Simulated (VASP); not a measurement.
# SrCd (Pm-3m) in VASP: single point with PBEsol

Aim: the single point of SrCd with PBEsol.

Program: VASP 6.6.1. These are calculated values, not measurements. Logs are shortened: lines on timing, memory, paths and dates and some standing lists are left out, and cuts for length are marked.

## 1. The cell of the first run

It takes space group Pm-3m (No. 221, cubic). The conventional cell has a = 4.003 Å, b = 4.003 Å, c = 4.003 Å, α = 90.00°, β = 90.00°, γ = 90.00°. Sr (site symmetry m-3m) has 8 Cd at 3.47 Å and 6 Sr at 4.00 Å within 4.6 Å. Within 4.6 Å of Cd (site symmetry m-3m) lie 8 Sr at 3.47 Å and 6 Cd at 4.00 Å.

## 2. Single point, PBEsol

File INCAR:

```
PREC = Accurate ; ENCUT = 500
EDIFF = 1E-6 ; ISMEAR = -1
SIGMA = 0.0272 ; LREAL = False
LASPH = True ; NELM = 120
ALGO = Normal ; ISIF = 2
LWAVE = False ; LCHARG = True
GGA = PS ; LELF = True
LVHAR = True ; NBANDS = 18
GGA_COMPAT = False
```

File KPOINTS:

```
regular mesh
0
Gamma
  8 8 8
```

File POSCAR:

```
SrCd
1.0
    4.0030000000      0.0000000000      0.0000000000
    0.0000000000      4.0030000000      0.0000000000
    0.0000000000      0.0000000000      4.0030000000
Sr Cd
1 1
Direct
    0.5000000000      0.5000000000      0.5000000000
    0.0000000000      0.0000000000      0.0000000000
```

Potentials or basis: VASP PAW PBE potentials, release 64 (Sr_sv, Cd).

Launch:

```sh
cat potpaw_PBE.64/Sr_sv/POTCAR potpaw_PBE.64/Cd/POTCAR > POTCAR
mpirun -np 1 vasp_std > vasp.out
```

OUTCAR:

```text
PREC = Accurate
   ENCUT = 500
   EDIFF = 1E-6
   ISMEAR = -1
   LREAL = False
   LASPH = True
   NELM = 120
   ISIF = 2
   GGA = PS

 ion  position               nearest neighbor table
   1  0.500  0.500  0.500-   2 3.47   2 3.47   2 3.47   2 3.47   2 3.47   2 3.47   2 3.47   2 3.47

   2  0.000  0.000  0.000-   1 3.47   1 3.47   1 3.47   1 3.47   1 3.47   1 3.47   1 3.47   1 3.47

  LATTYP: Found a simple cubic cell.
 ALAT       =     4.0030000000

  Lattice vectors:

 A1 = (   4.0030000000,   0.0000000000,   0.0000000000)
 A2 = (   0.0000000000,   4.0030000000,   0.0000000000)
 A3 = (   0.0000000000,   0.0000000000,   4.0030000000)

Analysis of symmetry for initial positions (statically):
=====================================================================
 Subroutine PRICEL returns:
 Original cell was already a primitive cell.

 Routine SETGRP: Setting up the symmetry group for a
 simple cubic supercell.

 Subroutine GETGRP returns: Found 48 space group operations
 (whereof 48 operations were pure point group operations)
 out of a pool of 48 trial point group operations.

The static configuration has the point symmetry O_h .

Analysis of symmetry for dynamics (positions and initial velocities):
=====================================================================
 Subroutine PRICEL returns:
 Original cell was already a primitive cell.

 Routine SETGRP: Setting up the symmetry group for a
 simple cubic supercell.

 Subroutine GETGRP returns: Found 48 space group operations
 (whereof 48 operations were pure point group operations)
 out of a pool of 48 trial point group operations.

The dynamic configuration has the point symmetry O_h .

 Subroutine INISYM returns: Found 48 space group operations
 (whereof 48 operations are pure point group operations),
 and found     1 'primitive' translations

----------------------------------------------------------------------------------------

                                     Primitive cell

  volume of cell :      64.1441

  direct lattice vectors                    reciprocal lattice vectors
     4.003000000  0.000000000  0.000000000     0.249812641  0.000000000  0.000000000
     0.000000000  4.003000000  0.000000000     0.000000000  0.249812641  0.000000000
     0.000000000  0.000000000  4.003000000     0.000000000  0.000000000  0.249812641

  length of vectors
     4.003000000  4.003000000  4.003000000     0.249812641  0.249812641  0.249812641

  position of ions in fractional coordinates (direct lattice)
     0.500000000  0.500000000  0.500000000
     0.000000000  0.000000000  0.000000000

  ion indices of the primitive-cell ions
   primitive index   ion index
                 1           1
                 2           2

----------------------------------------------------------------------------------------

 KPOINTS: regular mesh

Automatic generation of k-mesh.
 Grid dimensions read from file:
 generate k-points for:    8    8    8

 Generating k-lattice:

  Cartesian coordinates                     Fractional coordinates (reciprocal lattice)
     0.031226580  0.000000000  0.000000000     0.125000000  0.000000000  0.000000000
     0.000000000  0.031226580  0.000000000     0.000000000  0.125000000  0.000000000
     0.000000000  0.000000000  0.031226580     0.000000000  0.000000000  0.125000000

  Length of vectors
     0.031226580  0.031226580  0.031226580

  Shift w.r.t. Gamma in fractional coordinates (k-lattice)
     0.000000000  0.000000000  0.000000000

 Subroutine IBZKPT returns following result:
 ===========================================

 Found     35 irreducible k-points:

 Following reciprocal coordinates:
            Coordinates               Weight
  0.000000  0.000000  0.000000      1.000000
  0.125000  0.000000  0.000000      6.000000
  0.250000  0.000000  0.000000      6.000000
  0.375000  0.000000  0.000000      6.000000
  0.500000  0.000000  0.000000      3.000000
  0.125000  0.125000  0.000000     12.000000
[... 16 lines left out ...]
  0.375000  0.375000  0.125000     24.000000
  0.500000  0.375000  0.125000     24.000000
 [... further k-points ...]
   k-points           NKPTS =     35   k-points in BZ     NKDIM =     35   number of bands    NBANDS=     18
   number of dos      NEDOS =    301   number of ions     NIONS =      2
   total plane-waves  NPLWV =  27000
   dimension x,y,z NGX =    30 NGY =   30 NGZ =   30
   dimension x,y,z NGXF=    60 NGYF=   60 NGZF=   60
   ions per type =               1   1
   NGX,Y,Z   is equivalent  to a cutoff of  12.46, 12.46, 12.46 a.u.
   NGXF,Y,Z  is equivalent  to a cutoff of  24.92, 24.92, 24.92 a.u.
 SYSTEM =  unknown system
   PREC   = accura    normal or accurate (medium, high low for compatibility)
   ISTART =      0    job   : 0-new  1-cont  2-samecut
   ICHARG =      2    charge: 1-file 2-atom 10-const
   ISPIN  =      1    spin polarized calculation?
   LNONCOLLINEAR =      F non collinear calculations
   LSORBIT =      F    spin-orbit coupling
   LASPH  =      T    aspherical Exc in radial PAW
   ENCUT  =  500.0 eV  36.75 Ry    6.06 a.u.   7.30  7.30  7.30*2*pi/ulx,y,z
   NELM   =    120;   NELMIN=  2; NELMDL= -5     # of ELM steps
   EDIFF  = 0.1E-05   stopping-criterion for ELM
   LREAL  =      F    real-space projection
   EDIFFG = 0.1E-04   stopping-criterion for IOM
   NSW    =      0    number of steps for IOM
   IBRION =     -1    ionic relax: 0-MD 1-quasi-New 2-CG
   NFREE  =      0    steps in history (QN), initial steepest desc. (CG)
   ISIF   =      2    stress and relaxation
   ISYM   =      2    0-nonsym 1-usesym 2-fastsym
   POTIM  = 0.5000    time-step for ionic-motion
   TEBEG  =    0.0;   TEEND  =   0.0 temperature during run
   PSTRESS=    0.0 pullay stress
   NELECT =      22.0000    total number of electrons
   NUPDOWN=      -1.0000    fix difference up-down
   EMIN   =  10.00;   EMAX   =-10.00  energy-range for DOS
   EFERMI =   0.00;   METHOD = LEGACY
   ISMEAR =    -1;   SIGMA  =   0.03  broadening in eV -4-tet -1-fermi 0-gaus
   EFERMI_NEDOS =   21; number of points for ismear=-14 and -15
   IALGO  =     38    algorithm
   IMIX   =      4    mixing-type and parameters
     AMIX     =   0.40;   BMIX     =  1.00
     AMIX_MAG =   1.60;   BMIX_MAG =  1.00
  volume/ion in A,a.u.               =      32.07       216.43
  Fermi-wavevector in a.u.,A,eV,Ry     =   1.145944  2.165521 17.867009  1.313188
  Thomas-Fermi vector in A             =   2.282631
   LORBIT       =      0    0 simple, 1 ext, 2 COOP (PROOUT), +10 PAW based schemes
   GGA     = PS    functional components
   LHFCALC =     F    Hartree Fock is set to
   AEXX    =    0.0000 exact exchange contribution
   IVDW    =     0    specifies the selected vdW correction
   LEPSILON=     F    determine dielectric tensor
   LRPA    =     F    only Hartree local field effects (RPA)
 non-spin polarized calculation
  energy-cutoff  :      500.00
  volume of cell :       64.14
 maximum number of plane-waves:      1654
 NGX is ok and might be reduce to    30
   NGX = 15   NGY = 15   NGZ = 15

 number of electron      21.9999998 magnetization

 Free energy of the ion-electron system (eV)
  ---------------------------------------------------
  ext. energy  EPLUGINS =         0.00000000
  ---------------------------------------------------
  free energy    TOTEN  =        -3.66922042 eV

  energy without entropy =       -3.66437288  energy(sigma->0) =       -3.66679665

 E-fermi :   2.1814     XC(G=0):  -9.2854

 val. band max:        2.1549724587   @ k =   0.2500   0.1250   0.0000
 cond. band min:       2.2042204216   @ k =   0.3750   0.3750   0.1250
 fundamental gap:      0.0492479628
 Fermi energy:         2.1813564289

 k-point     1 :       0.0000    0.0000    0.0000
  band No.  band energies     occupation
      1     -33.5264      2.00000
      2     -15.4847      2.00000
      3     -15.4847      2.00000
      4     -15.4847      2.00000
      5      -6.4583      2.00000
      6      -6.4583      2.00000
[... 10 lines left out ...]
     17       7.3940      0.00000
     18       7.3940      0.00000

 k-point     2 :       0.1250    0.0000    0.0000
  band No.  band energies     occupation
      1     -33.5246      2.00000
      2     -15.5201      2.00000
      3     -15.4822      2.00000
      4     -15.4822      2.00000
      5      -6.4542      2.00000
      6      -6.4328      2.00000
[... 10 lines left out ...]
     17       7.9859      0.00000
     18       7.9859      0.00000

 k-point     3 :       0.2500    0.0000    0.0000
  band No.  band energies     occupation
      1     -33.5203      2.00000
      2     -15.6038      2.00000
      3     -15.4760      2.00000
      4     -15.4760      2.00000
      5      -6.4443      2.00000
      6      -6.3715      2.00000
[... 10 lines left out ...]
     17       9.0152      0.00000
     18       9.0152      0.00000

 k-point     4 :       0.3750    0.0000    0.0000
  band No.  band energies     occupation
      1     -33.5159      2.00000
      2     -15.6856      2.00000
      3     -15.4698      2.00000
      4     -15.4698      2.00000
      5      -6.4344      2.00000
      6      -6.3342      2.00000
[... 10 lines left out ...]
     17       9.6015      0.00000
     18      10.2058      0.00000

 k-point     5 :       0.5000    0.0000    0.0000
  band No.  band energies     occupation
      1     -33.5141      2.00000
      2     -15.7188      2.00000
      3     -15.4673      2.00000
      4     -15.4673      2.00000
      5      -6.4303      2.00000
      6      -6.3388      2.00000
[... 10 lines left out ...]
     17       9.2834      0.00000
     18      10.0137      0.00000

 k-point     6 :       0.1250    0.1250    0.0000
  band No.  band energies     occupation
      1     -33.5228      2.00000
      2     -15.5202      2.00000
      3     -15.5137      2.00000
      4     -15.4795      2.00000
      5      -6.4403      2.00000
      6      -6.4179      2.00000
[... 10 lines left out ...]
     17       7.7057      0.00000
     18       8.5719      0.00000

 k-point     7 :       0.2500    0.1250    0.0000
  band No.  band energies     occupation
      1     -33.5185      2.00000
      2     -15.5997      2.00000
      3     -15.5093      2.00000
      4     -15.4730      2.00000
      5      -6.4280      2.00000
      6      -6.3607      2.00000
[... 10 lines left out ...]
     17       8.2323      0.00000
     18       9.4647      0.00000

 k-point     8 :       0.3750    0.1250    0.0000
  band No.  band energies     occupation
      1     -33.5142      2.00000
      2     -15.6801      2.00000
      3     -15.5019      2.00000
      4     -15.4665      2.00000
      5      -6.4190      2.00000
      6      -6.3519      2.00000
[... 10 lines left out ...]
     17       9.0149      0.00000
     18       9.9592      0.00000
[... 229 lines left out ...]
     17       9.0087      0.00000
     18       9.9283      0.00000

 k-point    20 :       0.2500    0.2500    0.1250
  band No.  band energies     occupation
      1     -33.5126      2.00000
      2     -15.5907      2.00000
      3     -15.5795      2.00000
      4     -15.4981      2.00000
      5      -6.3781      2.00000
      6      -6.3653      2.00000
[... 10 lines left out ...]
     17       8.0738      0.00000
     18       9.5719      0.00000

 k-point    21 :       0.3750    0.2500    0.1250
  band No.  band energies     occupation
      1     -33.5084      2.00000
      2     -15.6624      2.00000
      3     -15.5747      2.00000
      4     -15.4903      2.00000
      5      -6.3945      2.00000
      6      -6.3677      2.00000
[... 10 lines left out ...]
     17       8.3300      0.00000
     18       9.4255      0.00000

 k-point    22 :       0.5000    0.2500    0.1250
  band No.  band energies     occupation
      1     -33.5066      2.00000
      2     -15.6937      2.00000
      3     -15.5706      2.00000
      4     -15.4870      2.00000
      5      -6.4067      2.00000
      6      -6.3649      2.00000
[... 10 lines left out ...]
     17       8.4684      0.00000
     18       9.3397      0.00000

 k-point    23 :       0.3750    0.3750    0.1250
  band No.  band energies     occupation
      1     -33.5042      2.00000
      2     -15.6523      2.00000
      3     -15.6469      2.00000
      4     -15.4821      2.00000
      5      -6.4258      2.00000
      6      -6.3657      2.00000
[... 10 lines left out ...]
     17       8.3319      0.00000
     18       8.8631      0.00000

 k-point    24 :       0.5000    0.3750    0.1250
  band No.  band energies     occupation
      1     -33.5025      2.00000
      2     -15.6800      2.00000
      3     -15.6443      2.00000
      4     -15.4786      2.00000
      5      -6.4388      2.00000
      6      -6.3699      2.00000
[... 10 lines left out ...]
     17       8.4857      0.00000
     18       8.9959      0.00000

 [... further k-points ...]

------------------------ aborting loop because EDIFF is reached ----------------------------------------

  FORCE on cell =-STRESS in cart. coord.  units (eV):
  Direction    XX          YY          ZZ          XY          YZ          ZX
  --------------------------------------------------------------------------------------
  -------------------------------------------------------------------------------------
  Total       -0.2284282     -0.2284282     -0.2284282      0.0000000      0.0000000     -0.0000000
  in kB       -5.7056281     -5.7056281     -5.7056281      0.0000000      0.0000000     -0.0000000
  external PRESSURE =      -5.7056281 kB  Pullay stress =       0.0000000 kB

 VOLUME and BASIS-vectors are now :
 -----------------------------------------------------------------------------
  energy-cutoff  :      500.00
  volume of cell :       64.14
      direct lattice vectors                 reciprocal lattice vectors
     4.003000000  0.000000000  0.000000000     0.249812641  0.000000000  0.000000000
     0.000000000  4.003000000  0.000000000     0.000000000  0.249812641  0.000000000
     0.000000000  0.000000000  4.003000000     0.000000000  0.000000000  0.249812641

 POSITION                                       TOTAL-FORCE (eV/Angst)
 -----------------------------------------------------------------------------------
      2.00150      2.00150      2.00150         0.000000      0.000000      0.000000
      0.00000      0.00000      0.00000         0.000000      0.000000      0.000000
 -----------------------------------------------------------------------------------
    total drift:                                0.000000      0.000000     -0.000000

  FREE ENERGIE OF THE ION-ELECTRON SYSTEM (eV)
  ---------------------------------------------------
  free  energy   TOTEN  =        -3.6692204176 eV

  energy  without entropy=       -3.6643728790  energy(sigma->0) =       -3.66679665
```

Run time: 52 s. Hardware: 1 thread of Intel Xeon 8481C, shared host; peak memory 0.19 GiB.

What came out:

```
Free energy            : -3.6692 eV
Pressure               : -0.6 GPa
Band gap on the k mesh : zero (bands 11 and 12 overlap by 2.13 eV)
```

Levels at points of the mesh, in eV from the Fermi level:
```
           k point  band 8  band 9  band 10  band 11  band 12  band 13  band 14  band 15
(0.00, 0.00, 0.00)   -8.49   -8.49    -5.86     1.31     1.31     3.99     3.99     3.99
(0.50, 0.00, 0.00)   -8.48   -8.47    -3.63    -2.46     1.71     2.22     2.22     5.26
(0.50, 0.50, 0.00)   -8.55   -8.36    -3.17    -0.04    -0.04     1.08     3.84     3.84
(0.50, 0.50, 0.50)   -8.35   -8.35    -0.82    -0.82    -0.82    -0.79     4.59     4.59
```

Caveat: the PAW data sets were made with another functional, which shifts forces and pressure a little.

The gap in the log of VASP goes by the Fermi energy; the results here count the filled bands.